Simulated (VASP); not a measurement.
# LiHf4Si4O16 (a cell with a defect) in VASP: further runs, part 2 of 2

VASP 6.6.1.

## 4. Single point, PBE

INCAR reads:

```
PREC     = Accurate       # precision mode
ENCUT    = 520            # plane-wave cutoff, eV
EDIFF    = 1E-7           # SCF threshold, eV
ISMEAR   = -1             # smearing method
SIGMA    = 0.01           # smearing width, eV
LREAL    = Auto         
LASPH    = T              # aspherical terms in the spheres
NELM     = 80             # most SCF steps
ALGO     = Normal         # electronic algorithm
ISIF     = 2              # what is computed and relaxed
LWAVE    = F              # write WAVECAR
LCHARG   = F              # write CHGCAR
GGA      = PE             # functional
NELECT   = 154.0        
NBANDS   = 96             # bands
```

KPOINTS reads:

```
regular mesh
0
Gamma
  1 1 1
```

POSCAR reads:

```
LiHf4Si4O16
1.0
    6.6465279200      0.0000000000      0.0000000000
    0.0000000000      6.6465279200      0.0000000000
    0.0000000000      0.0000000000      6.0147349600
Hf Si O Li
4 4 16 1
Direct
    0.0071897689     -0.0090189947     -0.0075459684
    0.4982621061      0.4997252761      0.5076795603
    0.0137735072      0.5165381145      0.2579641514
    0.5002774441     -0.0000470923      0.7503343090
   -0.0044627812      0.4932635565      0.7541994835
    0.4914447121     -0.0141720611      0.2521077005
   -0.0018942221      0.0082194795      0.5010860861
    0.4993884085      0.5067880615      0.0012477690
    0.0092267723      0.8179356298      0.3313964810
    0.5097983550      0.3103873217      0.8381905493
    0.1873727178      0.4852101787      0.5837637108
    0.6854852721     -0.0143908220      0.0821111825
    0.3083641602     -0.0032483125      0.0763977138
    0.8100030670      0.5053298565      0.5784976434
   -0.0187144328      0.1942832432      0.3247963564
    0.4927911294      0.6901395819      0.8255136815
    0.3129785995      0.4990975800      0.1753797976
    0.8108887926     -0.0050089310      0.6747467722
    0.0083956617      0.6857335221      0.9219761198
    0.5144842602      0.1869306824      0.4088956565
   -0.0200613014      0.3087989736      0.9320635136
    0.4856603386      0.8075148506      0.4324252053
    0.1888202404      0.0184297729      0.6708619793
    0.6889604701      0.5124085900      0.1761713537
    0.7323894609      0.2416458667      0.1870704208
```

Potentials or basis: VASP PAW PBE potentials, release 64 (Hf_pv, Si, O, Li_sv).

Started as:

```sh
cat potpaw_PBE.64/Hf_pv/POTCAR potpaw_PBE.64/Si/POTCAR potpaw_PBE.64/O/POTCAR potpaw_PBE.64/Li_sv/POTCAR > POTCAR
mpirun -np 1 vasp_gam > vasp.out
```

OUTCAR:

```text
PREC = Accurate
   ENCUT = 520
   EDIFF = 1E-7
   ISMEAR = -1
   LREAL = Auto
   LASPH = T
   NELM = 80
   ISIF = 2
   GGA = PE
   NELECT = 154.0

 ion  position               nearest neighbor table
   1  0.007  0.991  0.992-  13 2.06  19 2.07  21 2.15  12 2.21  23 2.29  18 2.31   9 2.34  15 2.42
                            25 2.74   7 2.96   7 3.06   3 3.53   4 3.59   4 3.67   3 3.84
   2  0.498  0.500  0.508-  22 2.10  14 2.12  11 2.12  20 2.16  16 2.29  17 2.35  10 2.35  24 2.36
                             8 2.97  25 3.01   8 3.05   3 3.55   4 3.63   4 3.63   3 3.74
   3  0.014  0.517  0.258-   9 2.05  17 2.05  15 2.19  24 2.21  11 2.28  19 2.31  14 2.36  21 2.41
                            25 2.65   5 2.99   5 3.04   1 3.53   2 3.55   2 3.74   1 3.84
   4  0.500  1.000  0.750-  16 2.11  18 2.11  23 2.13  10 2.13  22 2.30  13 2.34  12 2.35  20 2.40
                             6 3.00   6 3.02   1 3.59   2 3.63   2 3.63   1 3.67
   5  0.996  0.493  0.754-  14 1.63  21 1.63  19 1.63  11 1.64   3 2.99   3 3.04
   6  0.491  0.986  0.252-  22 1.61  13 1.61  20 1.64  12 1.65  25 2.37   4 3.00   4 3.02
   7  0.998  0.008  0.501-   9 1.63  18 1.63  23 1.63  15 1.63   1 2.96   1 3.06
   8  0.499  0.507  0.001-  16 1.61  17 1.62  10 1.63  24 1.64  25 2.60   2 2.97   2 3.05
[... 236 lines left out ...]
      3     -26.3682      2.00000
      4     -26.3551      2.00000
      5     -26.3280      2.00000
      6     -26.3254      2.00000
[... 81 lines left out ...]
     88       9.6861      0.00000
     89       9.7106      0.00000
 [bands above 89 left out]

------------------------ aborting loop because EDIFF is reached ----------------------------------------

  FORCE on cell =-STRESS in cart. coord.  units (eV):
  Direction    XX          YY          ZZ          XY          YZ          ZX
  --------------------------------------------------------------------------------------
  -------------------------------------------------------------------------------------
  Total      -11.3326963     -9.2886948     -0.3078855      0.3328950     -0.0096649      0.3701050
  in kB      -68.3341305    -56.0091670     -1.8564942      2.0072970     -0.0582776      2.2316666
  external PRESSURE =     -42.0665972 kB  Pullay stress =       0.0000000 kB

 VOLUME and BASIS-vectors are now :
 -----------------------------------------------------------------------------
  energy-cutoff  :      520.00
  volume of cell :      265.71
      direct lattice vectors                 reciprocal lattice vectors
     6.646527920  0.000000000  0.000000000     0.150454495  0.000000000  0.000000000
     0.000000000  6.646527920  0.000000000     0.000000000  0.150454495  0.000000000
     0.000000000  0.000000000  6.014734960     0.000000000  0.000000000  0.166258365

 POSITION                                       TOTAL-FORCE (eV/Angst)
 -----------------------------------------------------------------------------------
      0.04779      6.58658      5.96935         0.036637     -0.035289     -0.017732
      3.31171      3.32144      3.05356        -0.004600      0.040660      0.007706
      0.09155      3.43318      1.55159         0.047804      0.049119      0.006013
      3.32511      6.64621      4.51306        -0.004523     -0.027210      0.006570
      6.61687      3.27849      4.53631         0.009304      0.011898     -0.002403
      3.26640      6.55233      1.51636        -0.011762     -0.010937     -0.006336
[... 17 lines left out ...]
      4.57920      3.40574      1.05962         0.107304      0.022996      0.104365
      4.86785      1.60611      1.12518         0.013569      0.008161     -0.008831
 -----------------------------------------------------------------------------------
    total drift:                                0.002447     -0.007945     -0.000573

  FREE ENERGIE OF THE ION-ELECTRON SYSTEM (eV)
  ---------------------------------------------------
  free  energy   TOTEN  =      -223.1788786861 eV

  energy  without entropy=     -223.1788786861  energy(sigma->0) =     -223.17887869
```

Run time: 61 s. Hardware: 1 thread of Intel Xeon Platinum 8259CL at 2.50GHz (Skylake/Cascade Lake), shared host; peak memory 0.33 GiB.

What came out:

```yaml
Free_energy: -223.1789 eV
Largest_force: 0.206 eV/Å
```

Forces in eV/Å, atoms in the order of the input:
```
Hf   0.037 -0.035 -0.018
Hf  -0.005  0.041  0.008
Hf   0.048  0.049  0.006
Hf  -0.005 -0.027  0.007
Si   0.009  0.012 -0.002
Si  -0.012 -0.011 -0.006
Si   0.006 -0.008  0.000
Si  -0.003  0.004 -0.002
O    0.005 -0.166 -0.119
O   -0.004 -0.140 -0.116
O    0.138  0.013 -0.128
O    0.107 -0.017 -0.118
O   -0.159 -0.002 -0.119
O   -0.147 -0.004 -0.112
O    0.025  0.122 -0.087
O    0.003  0.140 -0.125
O   -0.164  0.011  0.125
O   -0.140  0.002  0.117
O    0.002  0.150  0.121
O   -0.008  0.136  0.112
O    0.007 -0.141  0.104
O    0.005 -0.145  0.131
O    0.132 -0.015  0.127
O    0.107  0.023  0.104
Li   0.014  0.008 -0.009
```

Caveat: the k points lie up to 1.04 Å⁻¹ apart; the cell carries a net charge on a neutralising background, which shifts energy and pressure; the cell is charged against a uniform background, so pressure and absolute levels hang on convention; the cutoff is under 1.25 times the usual one of these potentials, so pressure, stress and relaxed cells hold a basis-set (Pulay) error; spin-orbit coupling is left out, which moves the levels of the heavy elements.

## 5. Single point, PBE

INCAR reads:

```
  PREC = Accurate
  ENCUT = 520
  EDIFF = 1E-6
  ISMEAR = -1
  SIGMA = 0.01
  LREAL = Auto
  LASPH = T
  NELM = 80
  ALGO = Normal
  ISIF = 2
  LWAVE = F
  LCHARG = F
  GGA = PE
  NELECT = 154.0
  NBANDS = 96
```

KPOINTS is that of step 4.

POSCAR reads:

```
LiHf4Si4O16
1.0
    6.6465279200      0.0000000000      0.0000000000
    0.0000000000      6.6465279200      0.0000000000
    0.0000000000      0.0000000000      6.0147349600
Hf Si O Li
4 4 16 1
Direct
    0.0010358792     -0.0024779855     -0.0049535017
    0.4940302726      0.5045492986      0.5112404820
    0.0161800268      0.5166365118      0.2507259272
    0.4992648854      0.0005700721      0.7530473130
   -0.0053987586      0.4966204972      0.7518366196
    0.4854188591     -0.0115702516      0.2525256740
    0.0025538146      0.0037792665      0.5032145257
    0.5053277501      0.5008742971      0.0025040172
    0.0020822902      0.8162649831      0.3301608488
    0.5000920842      0.3111531351      0.8312713749
    0.1872203074      0.5020950849      0.5834647783
    0.6849269355      0.0056774004      0.0917154295
    0.3062528322     -0.0100040203      0.0732713915
    0.8095927776      0.4920870023      0.5746979747
    0.0015025890      0.1925936392      0.3281223550
    0.5100518708      0.6900890292      0.8321069895
    0.3160052926      0.5046120381      0.1734046482
    0.8094536072      0.0043556576      0.6703510673
   -0.0066105191      0.6885297188      0.9218761985
    0.4947190533      0.1851371144      0.4187271786
   -0.0026329537      0.3106954526      0.9274594869
    0.4905865196      0.8071669998      0.4294508432
    0.1889117168      0.0029597408      0.6762966327
    0.6924944957      0.4922618304      0.1787312337
    0.7356761393      0.2335517158      0.2723069281
```

Started as:

```sh
cat potpaw_PBE.64/Hf_pv/POTCAR potpaw_PBE.64/Si/POTCAR potpaw_PBE.64/O/POTCAR potpaw_PBE.64/Li_sv/POTCAR > POTCAR
mpirun -np 1 vasp_gam > vasp.out
```

Run time: 52 s. Hardware: 1 thread of Intel Xeon Platinum 8259CL at 2.50GHz (Skylake/Cascade Lake), shared host; peak memory 0.33 GiB.

The run converged. Its results:

```yaml
Free_energy: -223.1794 eV
Largest_force: 0.213 eV/Å
```

Forces on the atoms (eV/Å):
```
Hf   0.043 -0.011 -0.018
Hf  -0.024  0.022  0.026
Hf   0.045  0.045  0.003
Hf  -0.018  0.000  0.000
Si   0.010  0.012  0.002
Si  -0.032  0.009  0.000
Si   0.019 -0.002  0.001
Si  -0.011 -0.005 -0.009
O   -0.001 -0.174 -0.123
O   -0.008 -0.135 -0.117
O    0.139  0.009 -0.124
O    0.116 -0.014 -0.125
O   -0.156 -0.004 -0.122
O   -0.154 -0.001 -0.097
O    0.022  0.107 -0.098
O   -0.006  0.143 -0.129
O   -0.149  0.016  0.119
O   -0.136  0.003  0.123
O    0.008  0.140  0.127
O   -0.011  0.103  0.108
O    0.003 -0.153  0.107
O    0.016 -0.158  0.130
O    0.145 -0.003  0.125
O    0.124  0.032  0.087
Li   0.015  0.019  0.002
```

Levels at points of the mesh, in eV from the Fermi level:
| k point | band 73 | band 74 | band 75 | band 76 | band 77 | band 78 | band 79 | band 80 | band 81 | band 82 |
| --- | --- | --- | --- | --- | --- | --- | --- | --- | --- | --- |
| (0.00, 0.00, 0.00) | -0.95 | -0.92 | -0.87 | -0.82 | -0.26 | 5.28 | 5.39 | 5.57 | 5.60 | 5.70 |

Caveat: the k points lie up to 1.04 Å⁻¹ apart; the cell carries a net charge on a neutralising background, which shifts energy and pressure; the cell is charged against a uniform background, so pressure and absolute levels hang on convention; the cutoff is under 1.25 times the usual one of these potentials, so pressure, stress and relaxed cells hold a basis-set (Pulay) error; spin-orbit coupling is left out, which moves the levels of the heavy elements.

## 6. Single point, PBE

INCAR reads:

```
SYSTEM = LiHf4Si4O16
PREC     = Accurate       ! precision mode
ENCUT    = 520            ! plane-wave cutoff, eV
EDIFF    = 1E-6           ! SCF threshold, eV
ISMEAR   = -1             ! smearing method
SIGMA    = 0.01           ! smearing width, eV
LREAL    = Auto         
LASPH    = .TRUE.         ! aspherical terms in the spheres
NELM     = 100            ! most SCF steps
ALGO     = Normal         ! electronic algorithm
ISIF     = 2              ! what is computed and relaxed
LWAVE    = .FALSE.        ! write WAVECAR
LCHARG   = .TRUE.         ! write CHGCAR
GGA      = PE             ! functional
LELF     = .TRUE.         ! ELF
LVHAR    = .TRUE.       
NBANDS   = 96             ! bands
NELECT   = 154.0
```

KPOINTS reads:

```
regular mesh
0
G
  1 1 1
  0 0 0
```

POSCAR reads:

```
LiHf4Si4O16
1.0
    6.6465279200      0.0000000000      0.0000000000
    0.0000000000      6.6465279200      0.0000000000
    0.0000000000      0.0000000000      6.0147349600
Hf Si O Li
4 4 16 1
Direct
   -0.0008890356      0.0005074830      0.0015036407
    0.4820459703      0.5159453238      0.5052826135
    0.0050176574      0.5051798534      0.2434298452
    0.4977657568     -0.0021835461      0.7592931410
   -0.0077721783      0.4999912797      0.7521865934
    0.4947210092      0.0025485487      0.2515080066
    0.0130519274     -0.0108868872      0.5024065100
    0.5040416651      0.4963883459      0.0034634943
    0.0064368946      0.8072969924      0.3259586687
    0.4988852887      0.3104887281      0.8278994890
    0.1819468773      0.5055505732      0.5817750945
    0.6889296269      0.0055839681      0.0857347836
    0.3093506903      0.0000362595      0.0774883687
    0.8054626512      0.4890911524      0.5757440724
    0.0064705965      0.1850475940      0.3349707033
    0.5074237317      0.6882805662      0.8332614876
    0.3112734987      0.5039234079      0.1714240123
    0.8128982628      0.0083214876      0.6617599988
   -0.0141129325      0.6898146002      0.9221575077
    0.4935703332      0.1916724063      0.4264264373
   -0.0004293971      0.3110926524      0.9242706515
    0.4967733589      0.8154230397      0.4250072558
    0.1918203031     -0.0111169322      0.6821524186
    0.6887346379      0.4888754007      0.1810754767
    0.7611507935      0.2327640865      0.4698248583
```

Potentials or basis: VASP PAW PBE potentials, release 64 (Hf_pv, Si, O, Li_sv).

Started as:

```sh
cat potpaw_PBE.64/Hf_pv/POTCAR potpaw_PBE.64/Si/POTCAR potpaw_PBE.64/O/POTCAR potpaw_PBE.64/Li_sv/POTCAR > POTCAR
mpirun -np 1 vasp_gam > vasp.out
```

It took 65 s on 1 thread of Intel Xeon Platinum 8259CL at 2.50GHz (Skylake/Cascade Lake), shared host; peak memory 0.33 GiB.

The run converged. Its results:

- Free energy: -223.1796 eV
- Largest force: 0.211 eV/Å

Forces on the atoms (eV/Å):
```
Hf   0.008 -0.005  0.005
Hf  -0.050  0.040 -0.001
Hf   0.041  0.030 -0.027
Hf  -0.034 -0.010  0.018
Si   0.011  0.001  0.004
Si  -0.015 -0.001 -0.002
Si   0.032  0.007 -0.005
Si  -0.017  0.013 -0.004
O   -0.012 -0.159 -0.126
O   -0.003 -0.152 -0.110
O    0.154  0.016 -0.121
O    0.134  0.006 -0.125
O   -0.148  0.000 -0.119
O   -0.125  0.022 -0.083
O    0.017  0.100 -0.110
O   -0.007  0.137 -0.130
O   -0.139  0.010  0.125
O   -0.123 -0.004  0.118
O    0.001  0.133  0.130
O   -0.023  0.102  0.105
O    0.002 -0.136  0.114
O    0.006 -0.171  0.124
O    0.148 -0.005  0.119
O    0.160  0.003  0.098
Li  -0.018  0.022  0.004
```

Levels at points of the mesh, in eV from the Fermi level:
```csv
k point,band 74,band 75,band 76,band 77,band 78,band 79,band 80,band 81
"(0.00, 0.00, 0.00)",-0.90,-0.85,-0.80,-0.24,5.29,5.40,5.58,5.62
```

Caveat: the k points lie up to 1.04 Å⁻¹ apart; the cell carries a net charge on a neutralising background, which shifts energy and pressure; the cell is charged against a uniform background, so pressure and absolute levels hang on convention; the cutoff is under 1.25 times the usual one of these potentials, so pressure, stress and relaxed cells hold a basis-set (Pulay) error; spin-orbit coupling is left out, which moves the levels of the heavy elements.

## 7. Single point, PBE

INCAR reads:

```
  PREC = Accurate
  ENCUT = 520
  EDIFF = 1E-6
  ISMEAR = -1
  SIGMA = 0.01
  LREAL = Auto
  LASPH = True
  NELM = 80
  ALGO = Normal
  ISIF = 2
  LWAVE = False
  LCHARG = False
  GGA = PE
  NELECT = 154.0
  NBANDS = 96
```

KPOINTS reads:

```
regular mesh
0
Gamma
  1 1 1
```

POSCAR reads:

```
LiHf4Si4O16
1.0
    6.6465279200      0.0000000000      0.0000000000
    0.0000000000      6.6465279200      0.0000000000
    0.0000000000      0.0000000000      6.0147349600
Hf Si O Li
4 4 16 1
Direct
   -0.0018010908     -0.0007146589      0.0042839793
    0.4837149620      0.5161684478      0.4980372402
    0.0001912277      0.4994341467      0.2466168518
    0.4920335910     -0.0085094053      0.7622104765
   -0.0022119820      0.5052349197      0.7536406891
    0.4997427288      0.0071697585      0.2534994493
    0.0078425910     -0.0151116495      0.5027794275
    0.5024479006      0.4932420415      0.0010258141
    0.0123307990      0.8064849895      0.3226730709
    0.5155324767      0.3086449082      0.8233041078
    0.1844963287      0.4987522869      0.5797450799
    0.6874793960     -0.0046219621      0.0803398659
    0.3092954735      0.0164359499      0.0837446709
    0.8085104079      0.5095653010      0.5785365479
   -0.0146938373      0.1856700242      0.3450256767
    0.4909313613      0.6857363807      0.8330596499
    0.3106408376      0.4865581005      0.1714712297
    0.8130598510     -0.0130123579      0.6717552855
    0.0033716852      0.6894866094      0.9284675114
    0.5148133042      0.1935594066      0.4297082111
   -0.0103178683      0.3097982924      0.9180231609
    0.4900770807      0.8171716218      0.4235834192
    0.1904125004     -0.0048004011      0.6788073003
    0.6881565917      0.5034917539      0.1765873321
    0.7664270821      0.2395160329      0.5553036039
```

Started as:

```sh
cat potpaw_PBE.64/Hf_pv/POTCAR potpaw_PBE.64/Si/POTCAR potpaw_PBE.64/O/POTCAR potpaw_PBE.64/Li_sv/POTCAR > POTCAR
mpirun -np 1 vasp_gam > vasp.out
```

Run time: 54 s. Hardware: 1 thread of Intel Xeon Platinum 8259CL at 2.50GHz (Skylake/Cascade Lake), shared host; peak memory 0.33 GiB.

It converged, with:

| Property | Result |
| --- | --- |
| Free energy | -223.1790 eV |
| Largest force | 0.204 eV/Å |

Forces in eV/Å, atoms in the order of the input:
```
Hf  -0.003 -0.021 -0.010
Hf  -0.043  0.041 -0.006
Hf   0.009  0.041 -0.010
Hf  -0.031 -0.034  0.020
Si   0.011  0.003  0.001
Si  -0.008 -0.010  0.003
Si   0.009 -0.006  0.003
Si  -0.013  0.017  0.000
O   -0.009 -0.146 -0.130
O   -0.002 -0.143 -0.096
O    0.165  0.008 -0.120
O    0.140  0.002 -0.122
O   -0.137 -0.016 -0.127
O   -0.112  0.021 -0.099
O    0.021  0.126 -0.118
O   -0.003  0.154 -0.121
O   -0.138  0.012  0.124
O   -0.103 -0.016  0.116
O   -0.004  0.141  0.131
O   -0.029  0.120  0.084
O    0.002 -0.144  0.115
O   -0.008 -0.164  0.115
O    0.159  0.001  0.123
O    0.152 -0.003  0.111
Li  -0.025  0.017  0.012
```

Levels at points of the mesh, in eV from the Fermi level:
```csv
k point,band 75,band 76,band 77,band 78,band 79,band 80
"(0.00, 0.00, 0.00)",-0.83,-0.80,-0.25,5.29,5.39,5.56
```

Caveat: the k points lie up to 1.04 Å⁻¹ apart; the cell carries a net charge on a neutralising background, which shifts energy and pressure; the cell is charged against a uniform background, so pressure and absolute levels hang on convention; the cutoff is under 1.25 times the usual one of these potentials, so pressure, stress and relaxed cells hold a basis-set (Pulay) error; spin-orbit coupling is left out, which moves the levels of the heavy elements.
